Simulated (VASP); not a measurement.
# EuIn (P4/mmm) in VASP: notebook, part 3 of 3

VASP 6.6.1. Earlier steps stand in the parts before.

### 20 Equation of state, LDA, collinear spin, ferromagnetic start, 31.89 Å³/atom

Input file INCAR:

```
SYSTEM = EuIn
PREC = Accurate
ENCUT = 460
EDIFF = 0.001
ISMEAR = 1
SIGMA = 0.2
LREAL = .False.
LASPH = .True.
NELM = 100
ALGO = Normal
ISIF = 2
LWAVE = .False.
LCHARG = .False.
ISPIN = 2
MAGMOM = 7 0
LORBIT = 11
LMAXMIX = 6
GGA = CA
ADDGRID = .False.
```

Input file KPOINTS:

```
Automatic mesh
0
Gamma
  8 8 7
  0 0 0
```

Input file POSCAR:

```
EuIn
1.0
    3.8321363841      0.0000000000      0.0000000000
    0.0000000000      3.8321363841      0.0000000000
    0.0000000000      0.0000000000      4.3433263734
Eu In
1 1
Direct
    0.0000000000      0.0000000000      0.0000000000
    0.5000000000      0.5000000000      0.5000000000
```

Run with:

```
cat potpaw_PBE.64/Eu/POTCAR potpaw_PBE.64/In/POTCAR > POTCAR
mpirun -np 1 vasp_std > vasp.out
```

Wall time 66 s (1 thread of AMD EPYC 9R45 (Zen 5), shared host); peak memory 0.22 GiB.

These settings aren't checked as converged: the numbers below hold their error.

What came out:

```
Free energy                                           : -15.5008 eV
Pressure                                              : -5.6 GPa
Band gap on the k mesh                                : none (metal or under the smearing width)
Net moment                                            : 7.07 μB per cell
Site moments                                          : Eu +6.61; In +0.04 μB
Valence electrons inside the program's atomic spheres : Eu 14.66; In 2.52
```

Caveat: the PAW data sets were made with another functional, which shifts forces and pressure a little; spin-orbit coupling is left out, which moves the levels of the heavy elements; without U or exact exchange the f levels are misplaced, which can shift volumes.

### 21 Equation of state, LDA, collinear spin, ferromagnetic start, 30.03 Å³/atom

Changes to INCAR since step 20:

```diff
@@ -3,3 +3,3 @@
 ENCUT = 460
-EDIFF = 0.001
+EDIFF = 1E-4
 ISMEAR = 1
```

KPOINTS is that of step 20.

Input file POSCAR:

```
EuIn
1.0
    3.7562324500      0.0000000000      0.0000000000
    0.0000000000      3.7562324500      0.0000000000
    0.0000000000      0.0000000000      4.2572971913
Eu In
1 1
Direct
    0.0000000000      0.0000000000      0.0000000000
    0.5000000000      0.5000000000      0.5000000000
```

Potentials or basis: VASP PAW PBE potentials, release 64 (Eu, In).

Run with:

```
cat potpaw_PBE.64/Eu/POTCAR potpaw_PBE.64/In/POTCAR > POTCAR
mpirun -np 1 vasp_std > vasp.out
```

It took 70 s on 1 thread of AMD EPYC 9R45 (Zen 5), shared host; peak memory 0.21 GiB.

The run converged, but some of its settings lie outside the range that counts as converged, so its numbers aren't taken as properties of the crystal.

What came out:

```yaml
Free_energy: -15.5988 eV
Pressure: -4.3 GPa
Band_gap_on_the_k_mesh: none (metal or under the smearing width)
Net_moment: 7.05 μB per cell
Site_moments: Eu +6.59; In +0.04 μB
Valence_electrons_inside_the_program's_atomic_spheres: Eu 14.68; In 2.59
```

Caveat: the PAW data sets were made with another functional, which shifts forces and pressure a little; spin-orbit coupling is left out, which moves the levels of the heavy elements; without U or exact exchange the f levels are misplaced, which can shift volumes.

### 22 Equation of state, LDA, collinear spin, ferromagnetic start, 31.89 Å³/atom

INCAR is that of step 21.

KPOINTS is that of step 21.

Input file POSCAR:

```
EuIn
1.0
    3.8321363841      0.0000000000      0.0000000000
    0.0000000000      3.8321363841      0.0000000000
    0.0000000000      0.0000000000      4.3433263734
Eu In
1 1
Direct
    0.0000000000      0.0000000000      0.0000000000
    0.5000000000      0.5000000000      0.5000000000
```

Run with:

```
cat potpaw_PBE.64/Eu/POTCAR potpaw_PBE.64/In/POTCAR > POTCAR
mpirun -np 1 vasp_std > vasp.out
```

Run time: 67 s. Hardware: 1 thread of AMD EPYC 9R45 (Zen 5), shared host; peak memory 0.22 GiB.

The run converged, but some of its settings lie outside the range that counts as converged, so its numbers aren't taken as properties of the crystal.

What came out:

```yaml
Free_energy: -15.5009 eV
Pressure: -5.0 GPa
Band_gap_on_the_k_mesh: none (metal or under the smearing width)
Net_moment: 7.06 μB per cell
Site_moments: Eu +6.63; In +0.04 μB
Valence_electrons_inside_the_program's_atomic_spheres: Eu 14.68; In 2.51
```

Caveat: the PAW data sets were made with another functional, which shifts forces and pressure a little; spin-orbit coupling is left out, which moves the levels of the heavy elements; without U or exact exchange the f levels are misplaced, which can shift volumes.

### 23 Equation of state, LDA, collinear spin, ferromagnetic start, 30.03 Å³/atom

Changes to INCAR since step 22:

```diff
@@ -3,3 +3,3 @@
 ENCUT = 460
-EDIFF = 1E-4
+EDIFF = 1E-5
 ISMEAR = 1
```

KPOINTS is that of step 22.

Input file POSCAR:

```
EuIn
1.0
    3.7562324500      0.0000000000      0.0000000000
    0.0000000000      3.7562324500      0.0000000000
    0.0000000000      0.0000000000      4.2572971913
Eu In
1 1
Direct
    0.0000000000      0.0000000000      0.0000000000
    0.5000000000      0.5000000000      0.5000000000
```

Run with:

```
cat potpaw_PBE.64/Eu/POTCAR potpaw_PBE.64/In/POTCAR > POTCAR
mpirun -np 1 vasp_std > vasp.out
```

Run time: 85 s. Hardware: 1 thread of AMD EPYC 9R45 (Zen 5), shared host; peak memory 0.21 GiB.

The run converged, but some of its settings lie outside the range that counts as converged, so its numbers aren't taken as properties of the crystal.

What came out:

| Item | Value |
| --- | --- |
| Free energy | -15.5987 eV |
| Pressure | -3.5 GPa |
| Band gap on the k mesh | none (metal or under the smearing width) |
| Net moment | 7.05 μB per cell |
| Site moments | Eu +6.61; In +0.05 μB |
| Valence electrons inside the program's atomic spheres | Eu 14.70; In 2.58 |

Caveat: the PAW data sets were made with another functional, which shifts forces and pressure a little; spin-orbit coupling is left out, which moves the levels of the heavy elements; without U or exact exchange the f levels are misplaced, which can shift volumes.

### 24 Equation of state, LDA, collinear spin, ferromagnetic start, 31.89 Å³/atom

INCAR is that of step 23.

KPOINTS is that of step 23.

Input file POSCAR:

```
EuIn
1.0
    3.8321363841      0.0000000000      0.0000000000
    0.0000000000      3.8321363841      0.0000000000
    0.0000000000      0.0000000000      4.3433263734
Eu In
1 1
Direct
    0.0000000000      0.0000000000      0.0000000000
    0.5000000000      0.5000000000      0.5000000000
```

Potentials or basis: VASP PAW PBE potentials, release 64 (Eu, In).

Run with:

```
cat potpaw_PBE.64/Eu/POTCAR potpaw_PBE.64/In/POTCAR > POTCAR
mpirun -np 1 vasp_std > vasp.out
```

Run time: 80 s. Hardware: 1 thread of AMD EPYC 9R45 (Zen 5), shared host; peak memory 0.22 GiB.

These settings aren't checked as converged: the numbers below hold their error.

Results:

| Property | Result |
| --- | --- |
| Free energy | -15.5008 eV |
| Pressure | -5.2 GPa |
| Band gap on the k mesh | none (metal or under the smearing width) |
| Net moment | 7.06 μB per cell |
| Site moments | Eu +6.62; In +0.04 μB |
| Valence electrons inside the program's atomic spheres | Eu 14.67; In 2.51 |

Caveat: the PAW data sets were made with another functional, which shifts forces and pressure a little; spin-orbit coupling is left out, which moves the levels of the heavy elements; without U or exact exchange the f levels are misplaced, which can shift volumes.

### 25 Equation of state, LDA, collinear spin, ferromagnetic start, 30.03 Å³/atom

Changes to INCAR since step 24:

```diff
@@ -3,3 +3,3 @@
 ENCUT = 460
-EDIFF = 1E-5
+EDIFF = 1E-6
 ISMEAR = 1
@@ -18,2 +18,2 @@
 GGA = CA
-ADDGRID = .False.
+ADDGRID = .True.
```

KPOINTS is that of step 24.

Input file POSCAR:

```
EuIn
1.0
    3.7562324500      0.0000000000      0.0000000000
    0.0000000000      3.7562324500      0.0000000000
    0.0000000000      0.0000000000      4.2572971913
Eu In
1 1
Direct
    0.0000000000      0.0000000000      0.0000000000
    0.5000000000      0.5000000000      0.5000000000
```

Run with:

```
cat potpaw_PBE.64/Eu/POTCAR potpaw_PBE.64/In/POTCAR > POTCAR
mpirun -np 1 vasp_std > vasp.out
```

It took 98 s on 1 thread of AMD EPYC 9R45 (Zen 5), shared host; peak memory 0.34 GiB.

These settings aren't checked as converged: the numbers below hold their error.

What came out:

```
Free energy                                           : -15.5987 eV
Pressure                                              : -3.5 GPa
Band gap on the k mesh                                : none (metal or under the smearing width)
Net moment                                            : 7.05 μB per cell
Site moments                                          : Eu +6.61; In +0.05 μB
Valence electrons inside the program's atomic spheres : Eu 14.70; In 2.58
```

Caveat: the PAW data sets were made with another functional, which shifts forces and pressure a little; spin-orbit coupling is left out, which moves the levels of the heavy elements; without U or exact exchange the f levels are misplaced, which can shift volumes.

### 26 Equation of state, LDA, collinear spin, ferromagnetic start, 31.89 Å³/atom

INCAR is that of step 25.

KPOINTS is that of step 25.

Input file POSCAR:

```
EuIn
1.0
    3.8321363841      0.0000000000      0.0000000000
    0.0000000000      3.8321363841      0.0000000000
    0.0000000000      0.0000000000      4.3433263734
Eu In
1 1
Direct
    0.0000000000      0.0000000000      0.0000000000
    0.5000000000      0.5000000000      0.5000000000
```

Run with:

```
cat potpaw_PBE.64/Eu/POTCAR potpaw_PBE.64/In/POTCAR > POTCAR
mpirun -np 1 vasp_std > vasp.out
```

Run time: 92 s. Hardware: 1 thread of AMD EPYC 9R45 (Zen 5), shared host; peak memory 0.34 GiB.

These settings aren't checked as converged: the numbers below hold their error.

What came out:

```yaml
Free_energy: -15.5008 eV
Pressure: -5.1 GPa
Band_gap_on_the_k_mesh: none (metal or under the smearing width)
Net_moment: 7.06 μB per cell
Site_moments: Eu +6.62; In +0.04 μB
Valence_electrons_inside_the_program's_atomic_spheres: Eu 14.68; In 2.51
```

Caveat: the PAW data sets were made with another functional, which shifts forces and pressure a little; spin-orbit coupling is left out, which moves the levels of the heavy elements; without U or exact exchange the f levels are misplaced, which can shift volumes.

### 27 Equation of state, LDA, collinear spin, ferromagnetic start, 30.03 Å³/atom

Changes to INCAR since step 26:

```diff
@@ -7,3 +7,3 @@
 LREAL = .False.
-LASPH = .True.
+LASPH = .False.
 NELM = 100
@@ -18,2 +18,2 @@
 GGA = CA
-ADDGRID = .True.
+ADDGRID = .False.
```

KPOINTS is that of step 26.

Input file POSCAR:

```
EuIn
1.0
    3.7562324500      0.0000000000      0.0000000000
    0.0000000000      3.7562324500      0.0000000000
    0.0000000000      0.0000000000      4.2572971913
Eu In
1 1
Direct
    0.0000000000      0.0000000000      0.0000000000
    0.5000000000      0.5000000000      0.5000000000
```

Potentials or basis: VASP PAW PBE potentials, release 64 (Eu, In).

Run with:

```
cat potpaw_PBE.64/Eu/POTCAR potpaw_PBE.64/In/POTCAR > POTCAR
mpirun -np 1 vasp_std > vasp.out
```

Run time: 93 s. Hardware: 1 thread of AMD EPYC 9R45 (Zen 5), shared host; peak memory 0.21 GiB.

The run converged, but some of its settings lie outside the range that counts as converged, so its numbers aren't taken as properties of the crystal.

Results:

* Free energy: -15.5987 eV
* Pressure: -3.6 GPa
* Band gap on the k mesh: none (metal or under the smearing width)
* Net moment: 7.05 μB per cell
* Site moments: Eu +6.60; In +0.05 μB
* Valence electrons inside the program's atomic spheres: Eu 14.69; In 2.59

Caveat: the PAW data sets were made with another functional, which shifts forces and pressure a little; spin-orbit coupling is left out, which moves the levels of the heavy elements; without U or exact exchange the f levels are misplaced, which can shift volumes.
